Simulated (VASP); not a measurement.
# SrLaAlO4 (I4mm) in VASP: a series of runs

Runs on SrLaAlO4. Level: PBEsol+D3(BJ). Tasks: single point, relaxation of cell and atoms.

Program: VASP 6.6.1. These are calculated values, not measurements. Logs are shortened: lines on timing, memory, paths and dates and some standing lists are left out, and cuts for length are marked.

## (1) The cell of the first run

The structure is tetragonal, space group I4mm (No. 107). Conventional cell: a = 3.724 Å, b = 3.724 Å, c = 12.334 Å, α = 90.00°, β = 90.00°, γ = 90.00°. Sr (site symmetry 4mm) has 9 O at 2.42 to 2.65 Å and 4 Al at 3.13 Å within 3.2 Å. Within 3.2 Å of La (site symmetry 4mm) lie 9 O at 2.39 to 2.64 Å and 4 Al at 3.20 Å. Al (site symmetry 4mm) has 6 O at 1.87 to 2.06 Å within 2.5 Å. Within 2.7 Å of O (site symmetry 4mm) lie 1 Al at 2.06 Å and 1 Sr at 2.42 Å and 4 La at 2.64 Å and 4 O at 2.69 Å. Within 2.6 Å of O (site symmetry 4mm) lie 1 Al at 1.96 Å and 1 La at 2.39 Å. O (site symmetry 2mm) has 2 Al at 1.87 Å within 2.5 Å.

## (2) Single point, PBEsol+D3(BJ)

File INCAR:

```
SYSTEM = SrLaAlO4
  ALGO = Normal
  EDIFF = 1E-7
  ENCUT = 520
  GGA = PS
  ISIF = 2
  ISMEAR = 0
  IVDW = 12
  LASPH = .True.
  LCHARG = .False.
  LREAL = .False.
  LWAVE = .False.
  NBANDS = 33
  NELM = 60
  PREC = Accurate
  SIGMA = 0.02
```

File KPOINTS:

```
k-points
0
Gamma
  8 8 8
  0 0 0
```

File POSCAR:

```
SrLaAlO4
1.0
   -1.8618336901      1.8618336901      6.1671085500
    1.8618336901     -1.8618336901      6.1671085500
    1.8618336901      1.8618336901     -6.1671085500
Sr La Al O
1 1 1 4
Direct
    0.6422532693      0.6422532693      0.0000000000
    0.3577314454      0.3577314454      0.0000000000
    0.0051648369      0.0051648369      0.0000000000
    0.8384350543      0.8384350543      0.0000000000
    0.1641243173      0.1641243173      0.0000000000
    0.9961460384      0.4961460384      0.5000000000
    0.4961460384      0.9961460384      0.5000000000
```

Potentials or basis: VASP PAW PBE potentials, release 64 (Sr_sv, La, Al, O).

Run with:

```sh
cat potpaw_PBE.64/Sr_sv/POTCAR potpaw_PBE.64/La/POTCAR potpaw_PBE.64/Al/POTCAR potpaw_PBE.64/O/POTCAR > POTCAR
mpirun -np 1 vasp_std > vasp.out
```

OUTCAR:

```text
SYSTEM = SrLaAlO4
   EDIFF = 1E-7
   ENCUT = 520
   GGA = PS
   ISIF = 2
   ISMEAR = 0
   IVDW = 12
   LASPH = .True.
   LREAL = .False.
   NELM = 60
   PREC = Accurate
 IVDW          = 12

 ion  position               nearest neighbor table
   1  0.642  0.642  0.000-   4 2.42   6 2.59   7 2.59   7 2.59   6 2.59   5 2.65   5 2.65   5 2.65
                             5 2.65   3 3.13   3 3.13   3 3.13   3 3.13   2 3.51   2 3.74   2 3.74
   2  0.358  0.358  0.000-   5 2.39   7 2.53   6 2.53   6 2.53   7 2.53   4 2.64   4 2.64   4 2.64
                             4 2.64   3 3.20   3 3.20   3 3.20   3 3.20   1 3.51   1 3.74   1 3.74
   3  0.005  0.005  0.000-   6 1.87   7 1.87   6 1.87   7 1.87   5 1.96   4 2.06   1 3.13   1 3.13
                             1 3.13   1 3.13   2 3.20   2 3.20   2 3.20   2 3.20
   4  0.838  0.838  0.000-   3 2.06   1 2.42   2 2.64   2 2.64   2 2.64   2 2.64
   5  0.164  0.164  0.000-   3 1.96   2 2.39   1 2.65   1 2.65   1 2.65   1 2.65
   6  0.996  0.496  0.500-   3 1.87   3 1.87   2 2.53   2 2.53   1 2.59   1 2.59
   7  0.496  0.996  0.500-   3 1.87   3 1.87   2 2.53   2 2.53   1 2.59   1 2.59

  LATTYP: Found a body centered tetragonal cell.
 ALAT       =     3.7236673802
 C/A-ratio  =     3.3123842279

  Lattice vectors:

 A1 = (  -1.8618336901,   1.8618336901,   6.1671085500)
 A2 = (   1.8618336901,  -1.8618336901,   6.1671085500)
 A3 = (   1.8618336901,   1.8618336901,  -6.1671085500)

Analysis of symmetry for initial positions (statically):
=====================================================================
 Subroutine PRICEL returns:
 Original cell was already a primitive cell.

 Routine SETGRP: Setting up the symmetry group for a
 body centered tetragonal supercell.

 Subroutine GETGRP returns: Found  8 space group operations
 (whereof  8 operations were pure point group operations)
 out of a pool of 16 trial point group operations.

The static configuration has the point symmetry C_4v.

Analysis of symmetry for dynamics (positions and initial velocities):
=====================================================================
 Subroutine PRICEL returns:
 Original cell was already a primitive cell.

 Routine SETGRP: Setting up the symmetry group for a
 body centered tetragonal supercell.

 Subroutine GETGRP returns: Found  8 space group operations
 (whereof  8 operations were pure point group operations)
 out of a pool of 16 trial point group operations.

The dynamic configuration has the point symmetry C_4v.

 Subroutine INISYM returns: Found  8 space group operations
 (whereof  8 operations are pure point group operations),
 and found     1 'primitive' translations

----------------------------------------------------------------------------------------

                                     Primitive cell

  volume of cell :      85.5113

  direct lattice vectors                    reciprocal lattice vectors
    -1.861833690  1.861833690  6.167108550     0.000000000  0.268552451  0.081075271
     1.861833690 -1.861833690  6.167108550     0.268552451  0.000000000  0.081075271
     1.861833690  1.861833690 -6.167108550     0.268552451  0.268552451  0.000000000

  length of vectors
     6.705675003  6.705675003  6.705675003     0.280523828  0.280523828  0.379790518

  position of ions in fractional coordinates (direct lattice)
     0.642253269  0.642253269  0.000000000
     0.357731445  0.357731445  0.000000000
     0.005164837  0.005164837  0.000000000
     0.838435054  0.838435054  0.000000000
     0.164124317  0.164124317  0.000000000
     0.996146038  0.496146038  0.500000000
     0.496146038  0.996146038  0.500000000

  ion indices of the primitive-cell ions
   primitive index   ion index
                 1           1
                 2           2
                 3           3
                 4           4
                 5           5
                 6           6
                 7           7

----------------------------------------------------------------------------------------

 KPOINTS: k-points

Automatic generation of k-mesh.
 Grid dimensions read from file:
 generate k-points for:    8    8    8

 Generating k-lattice:

  Cartesian coordinates                     Fractional coordinates (reciprocal lattice)
     0.000000000  0.033569056  0.010134409     0.125000000  0.000000000  0.000000000
     0.033569056  0.000000000  0.010134409     0.000000000  0.125000000  0.000000000
     0.033569056  0.033569056  0.000000000     0.000000000  0.000000000  0.125000000

  Length of vectors
     0.035065479  0.035065479  0.047473815

  Shift w.r.t. Gamma in fractional coordinates (k-lattice)
     0.000000000  0.000000000  0.000000000

 Subroutine IBZKPT returns following result:
 ===========================================

 Found     59 irreducible k-points:

 Following reciprocal coordinates:
            Coordinates               Weight
  0.000000  0.000000  0.000000      1.000000
  0.125000  0.000000 -0.000000      8.000000
  0.250000  0.000000 -0.000000      8.000000
  0.375000  0.000000  0.000000      8.000000
  0.500000  0.000000 -0.000000      4.000000
  0.125000  0.125000 -0.000000      8.000000
[... 16 lines left out ...]
  0.250000  0.125000  0.125000     16.000000
  0.375000  0.125000  0.125000      8.000000
 [... further k-points ...]
   k-points           NKPTS =     59   k-points in BZ     NKDIM =     59   number of bands    NBANDS=     33
   number of dos      NEDOS =    301   number of ions     NIONS =      7
   total plane-waves  NPLWV = 125000
   dimension x,y,z NGX =    50 NGY =   50 NGZ =   50
   dimension x,y,z NGXF=   100 NGYF=  100 NGZF=  100
   ions per type =               1   1   1   4
   NGX,Y,Z   is equivalent  to a cutoff of  12.40, 12.40, 12.40 a.u.
   NGXF,Y,Z  is equivalent  to a cutoff of  24.79, 24.79, 24.79 a.u.
 SYSTEM =  SrLaAlO4
   PREC   = accura    normal or accurate (medium, high low for compatibility)
   ISTART =      0    job   : 0-new  1-cont  2-samecut
   ICHARG =      2    charge: 1-file 2-atom 10-const
   ISPIN  =      1    spin polarized calculation?
   LNONCOLLINEAR =      F non collinear calculations
   LSORBIT =      F    spin-orbit coupling
   LASPH  =      T    aspherical Exc in radial PAW
   ENCUT  =  520.0 eV  38.22 Ry    6.18 a.u.  12.47 12.47 12.47*2*pi/ulx,y,z
   NELM   =     60;   NELMIN=  2; NELMDL= -5     # of ELM steps
   EDIFF  = 0.1E-06   stopping-criterion for ELM
   LREAL  =      F    real-space projection
   EDIFFG = 0.1E-05   stopping-criterion for IOM
   NSW    =      0    number of steps for IOM
   IBRION =     -1    ionic relax: 0-MD 1-quasi-New 2-CG
   NFREE  =      0    steps in history (QN), initial steepest desc. (CG)
   ISIF   =      2    stress and relaxation
   ISYM   =      2    0-nonsym 1-usesym 2-fastsym
   POTIM  = 0.5000    time-step for ionic-motion
   TEBEG  =    0.0;   TEEND  =   0.0 temperature during run
   PSTRESS=    0.0 pullay stress
   NELECT =      48.0000    total number of electrons
   NUPDOWN=      -1.0000    fix difference up-down
   EMIN   =  10.00;   EMAX   =-10.00  energy-range for DOS
   EFERMI =   0.00;   METHOD = LEGACY
   ISMEAR =     0;   SIGMA  =   0.02  broadening in eV -4-tet -1-fermi 0-gaus
   EFERMI_NEDOS =   21; number of points for ismear=-14 and -15
   IALGO  =     38    algorithm
   IMIX   =      4    mixing-type and parameters
     AMIX     =   0.40;   BMIX     =  1.00
     AMIX_MAG =   1.60;   BMIX_MAG =  1.00
  volume/ion in A,a.u.               =      12.22        82.44
  Fermi-wavevector in a.u.,A,eV,Ry     =   1.350457  2.551994 24.813413  1.823734
  Thomas-Fermi vector in A             =   2.477960
   LORBIT       =      0    0 simple, 1 ext, 2 COOP (PROOUT), +10 PAW based schemes
   GGA     = PS    functional components
   LHFCALC =     F    Hartree Fock is set to
   AEXX    =    0.0000 exact exchange contribution
   IVDW    =    12    specifies the selected vdW correction
   LEPSILON=     F    determine dielectric tensor
   LRPA    =     F    only Hartree local field effects (RPA)
 non-spin polarized calculation
 Gauss-broadening in eV      SIGMA  =   0.02
  energy-cutoff  :      520.00
  volume of cell :       85.51
 maximum number of plane-waves:      2326
 NGX is ok and might be reduce to    50
   NGX = 25   NGY = 25   NGZ = 25

 number of electron      47.9999998 magnetization

 Free energy of the ion-electron system (eV)
  ---------------------------------------------------
  ext. energy  EPLUGINS =         0.00000000
  ---------------------------------------------------
  free energy    TOTEN  =       -54.81557360 eV

  energy without entropy =      -54.81557360  energy(sigma->0) =      -54.81557360

 E-fermi :   5.8451     XC(G=0): -11.5257

 val. band max:        5.6872520546   @ k =  -0.1250   0.1250   0.1250
 cond. band min:       8.6541352128   @ k =   0.5000   0.5000   0.5000
 fundamental gap:      2.9668831583
 Fermi energy:         5.8450602570

 k-point     1 :       0.0000    0.0000    0.0000
  band No.  band energies     occupation
      1     -26.2311      2.00000
      2     -24.2496      2.00000
      3     -12.6668      2.00000
      4     -10.6302      2.00000
      5     -10.3868      2.00000
      6     -10.3422      2.00000
[... 25 lines left out ...]
     32      11.2154      0.00000
     33      11.2154      0.00000

 k-point     2 :       0.1250    0.0000   -0.0000
  band No.  band energies     occupation
      1     -26.2243      2.00000
      2     -24.2344      2.00000
      3     -12.6119      2.00000
      4     -10.7918      2.00000
      5     -10.5051      2.00000
      6     -10.4106      2.00000
[... 25 lines left out ...]
     32      11.2697      0.00000
     33      11.4222      0.00000

 k-point     3 :       0.2500    0.0000   -0.0000
  band No.  band energies     occupation
      1     -26.2079      2.00000
      2     -24.1972      2.00000
      3     -12.4827      2.00000
      4     -11.2427      2.00000
      5     -10.7295      2.00000
      6     -10.4060      2.00000
[... 25 lines left out ...]
     32      11.6418      0.00000
     33      11.8649      0.00000

 k-point     4 :       0.3750    0.0000    0.0000
  band No.  band energies     occupation
      1     -26.1915      2.00000
      2     -24.1593      2.00000
      3     -12.3783      2.00000
      4     -11.6018      2.00000
      5     -10.9072      2.00000
      6     -10.3717      2.00000
[... 25 lines left out ...]
     32      11.9017      0.00000
     33      12.2108      0.00000

 k-point     5 :       0.5000    0.0000   -0.0000
  band No.  band energies     occupation
      1     -26.1847      2.00000
      2     -24.1433      2.00000
      3     -12.3571      2.00000
      4     -11.7136      2.00000
      5     -10.9654      2.00000
      6     -10.3575      2.00000
[... 604 lines left out ...]
 k-point    22 :       0.1250    0.1250    0.1250
  band No.  band energies     occupation
      1     -26.1872      2.00000
      2     -24.1473      2.00000
      3     -12.3038      2.00000
      4     -11.1158      2.00000
      5     -10.9312      2.00000
      6     -10.6791      2.00000
[... 25 lines left out ...]
     32      11.8048      0.00000
     33      11.8428      0.00000

 k-point    23 :       0.2500    0.1250    0.1250
  band No.  band energies     occupation
      1     -26.1722      2.00000
      2     -24.1116      2.00000
      3     -12.1669      2.00000
      4     -11.4776      2.00000
      5     -10.8317      2.00000
      6     -10.5240      2.00000
[... 25 lines left out ...]
     32      11.6989      0.00000
     33      12.0733      0.00000

 k-point    24 :       0.3750    0.1250    0.1250
  band No.  band energies     occupation
      1     -26.1660      2.00000
      2     -24.0966      2.00000
      3     -12.0784      2.00000
      4     -11.6636      2.00000
      5     -10.8140      2.00000
      6     -10.3961      2.00000
[... 25 lines left out ...]
     32      11.6643      0.00000
     33      12.1422      0.00000

 [... further k-points ...]

------------------------ aborting loop because EDIFF is reached ----------------------------------------

 Edisp (eV)   -1.91122

 E8    (eV) :    -1.3269

  FORCE on cell =-STRESS in cart. coord.  units (eV):
  Direction    XX          YY          ZZ          XY          YZ          ZX
  --------------------------------------------------------------------------------------
  -------------------------------------------------------------------------------------
  Total       0.14891     0.14891     0.16997     0.00000     0.00000     0.00000
  in kB       2.79005     2.79005     3.18470     0.00000     0.00000     0.00000
  external pressure =        2.92 kB  Pullay stress =        0.00 kB

 VOLUME and BASIS-vectors are now :
 -----------------------------------------------------------------------------
  energy-cutoff  :      520.00
  volume of cell :       85.51
      direct lattice vectors                 reciprocal lattice vectors
    -1.861833690  1.861833690  6.167108550     0.000000000  0.268552451  0.081075271
     1.861833690 -1.861833690  6.167108550     0.268552451  0.000000000  0.081075271
     1.861833690  1.861833690 -6.167108550     0.268552451  0.268552451  0.000000000

 POSITION                                       TOTAL-FORCE (eV/Angst)
 -----------------------------------------------------------------------------------
      0.00000      0.00000      7.92169         0.000000      0.000000      0.018352
      0.00000      0.00000      4.41234         0.000000      0.000000     -0.005100
      0.00000      0.00000      0.06370         0.000000      0.000000     -0.005618
      0.00000      0.00000     10.34144        -0.000000     -0.000000      0.040574
      0.00000      0.00000      2.02434         0.000000      0.000000      0.018336
      0.00000      1.86183      6.11957        -0.000000      0.000000     -0.033272
      1.86183      0.00000      6.11957         0.000000     -0.000000     -0.033272
 -----------------------------------------------------------------------------------
    total drift:                               -0.000000     -0.000000      0.000167

  FREE ENERGIE OF THE ION-ELECTRON SYSTEM (eV)
  ---------------------------------------------------
  free  energy   TOTEN  =       -56.7267964454 eV

  energy  without entropy=      -56.7267964454  energy(sigma->0) =      -56.72679645
```

It took 6.2 min on 1 thread of AMD EPYC 9R45 (Zen 5), shared host; peak memory 0.47 GiB.

Results:

```
Free energy                : -56.7268 eV
Pressure                   : 0.3 GPa
Largest force              : 0.041 eV/Å
Band gap on the k mesh     : 2.97 eV, indirect (least direct gap 3.18 eV)
Dispersion energy per atom : -0.273 eV
```

Forces in eV/Å, atoms in the order of the input:
```
Sr   0.000  0.000  0.018
La   0.000  0.000 -0.005
Al   0.000  0.000 -0.006
O    0.000  0.000  0.041
O    0.000  0.000  0.018
O    0.000  0.000 -0.033
O    0.000  0.000 -0.033
```

Caveat: the PAW data sets were made with another functional, which shifts forces and pressure a little; spin-orbit coupling is left out, which moves the levels of the heavy elements.

## (3) Relaxation of cell and atoms, PBEsol+D3(BJ)

File INCAR:

```
SYSTEM = SrLaAlO4
ALGO     = Normal         ! electronic algorithm
EDIFF    = 1E-6           ! SCF threshold, eV
EDIFFG   = -0.005         ! ionic threshold
ENCUT    = 600            ! plane-wave cutoff, eV
GGA      = PS             ! functional
IBRION   = 2              ! ionic algorithm
ISIF     = 3              ! what is computed and relaxed
ISMEAR   = 0              ! smearing method
IVDW     = 12             ! dispersion correction
LASPH    = .True.         ! aspherical terms in the spheres
LCHARG   = .False.        ! write CHGCAR
LREAL    = .False.        ! projectors in reciprocal space
LWAVE    = .False.        ! write WAVECAR
NELM     = 80             ! most SCF steps
NSW      = 100            ! ionic steps
PREC     = Accurate       ! precision mode
SIGMA    = 0.02           ! smearing width, eV
```

KPOINTS is that of step 2.

File POSCAR:

```
SrLaAlO4
1.0
   -1.8624381935      1.8624381935      6.1622752279
    1.8624381935     -1.8624381935      6.1622752279
    1.8624381935      1.8624381935     -6.1622752279
Sr La Al O
1 1 1 4
Direct
    0.6421449510      0.6421449510      0.0000000000
    0.3576551295      0.3576551295      0.0000000000
    0.0048390742      0.0048390742      0.0000000000
    0.8386671074      0.8386671074      0.0000000000
    0.1641996778      0.1641996778      0.0000000000
    0.9962475300      0.4962475300      0.5000000000
    0.4962475300      0.9962475300      0.5000000000
```

Potentials or basis: VASP PAW PBE potentials, release 64 (Sr_sv, La, Al, O).

Run with:

```sh
cat potpaw_PBE.64/Sr_sv/POTCAR potpaw_PBE.64/La/POTCAR potpaw_PBE.64/Al/POTCAR potpaw_PBE.64/O/POTCAR > POTCAR
mpirun -np 1 vasp_std > vasp.out
```

Run time: 16 min. Hardware: 1 thread of AMD EPYC 9R45 (Zen 5), shared host; peak memory 0.56 GiB.

Results (log left out):

```
Free energy                            : -56.7359 eV
Relaxed volume                         : 12.23 Å³/atom
Relaxed cell                           : a = 6.708 Å, b = 6.708 Å, c = 6.708 Å, α = 147.76°, β = 147.76°, γ = 46.24°
Space group after relaxing (to 0.05 Å) : I4mm (No. 107)
Energy gained by relaxing              : 0.0 meV/atom
Ionic steps                            : 8
Pressure after relaxing                : 0.0 GPa
Largest force after relaxing           : 0.005 eV/Å
Band gap on the k mesh                 : 2.97 eV, indirect (least direct gap 3.19 eV)
Dispersion energy per atom             : -0.273 eV
```

Forces in eV/Å, atoms in the order of the input:
```
Sr   0.000  0.000  0.002
La   0.000  0.000 -0.005
Al   0.000  0.000  0.002
O    0.000  0.000 -0.001
O    0.000  0.000 -0.004
O    0.000  0.000  0.003
O    0.000  0.000  0.003
```

The path:
| step | energy change (eV) | largest force (eV/Å) | pressure (GPa) | volume (Å³) |
| --- | --- | --- | --- | --- |
| 1 | 0.0000 | 0.0498 | 0.17 | 85.50 |
| 2 | -0.0003 | 0.0213 | -0.13 | 85.66 |
| 3 | -0.0003 | 0.0202 | -0.14 | 85.65 |
| 4 | -0.0003 | 0.0144 | 0.02 | 85.58 |
| 5 | -0.0003 | 0.0143 | 0.02 | 85.59 |
| 6 | -0.0003 | 0.0143 | 0.03 | 85.59 |
| 7 | -0.0003 | 0.0054 | -0.01 | 85.60 |
| 8 | -0.0003 | 0.0049 | -0.01 | 85.60 |

Final structure:
```
Sr La Al O
1.0
    -1.86250    1.86250    6.16933
     1.86250   -1.86250    6.16933
     1.86250    1.86250   -6.16933
Sr La Al O
1 1 1 4
Direct
  0.64240 0.64240 0.00000
  0.35780 0.35780 0.00000
  0.00500 0.00500 0.00000
  0.83872 0.83872 0.00000
  0.16420 0.16420 0.00000
  0.99594 0.49594 0.50000
  0.49594 0.99594 0.50000
```

Levels at points of the mesh, in eV from the valence-band top:
```
           k point  band 20  band 21  band 22  band 23  band 24  band 25  band 26  band 27  band 28
(0.00, 0.00, 0.00)    -0.86    -0.86    -0.32    -0.32    -0.20     3.58     4.94     5.15     5.25
(0.50, 0.00, 0.00)    -1.89    -1.22    -1.21    -0.62    -0.37     4.84     4.96     5.13     5.23
(0.50, 0.50, 0.00)    -1.15    -0.96    -0.75    -0.32    -0.05     4.59     4.93     5.00     5.07
(0.50, 0.50, 0.50)    -1.10    -0.88    -0.88    -0.21    -0.21     2.97     4.85     5.13     5.35
```

Caveat: the PAW data sets were made with another functional, which shifts forces and pressure a little; spin-orbit coupling is left out, which moves the levels of the heavy elements. A k mesh can miss the band edges.
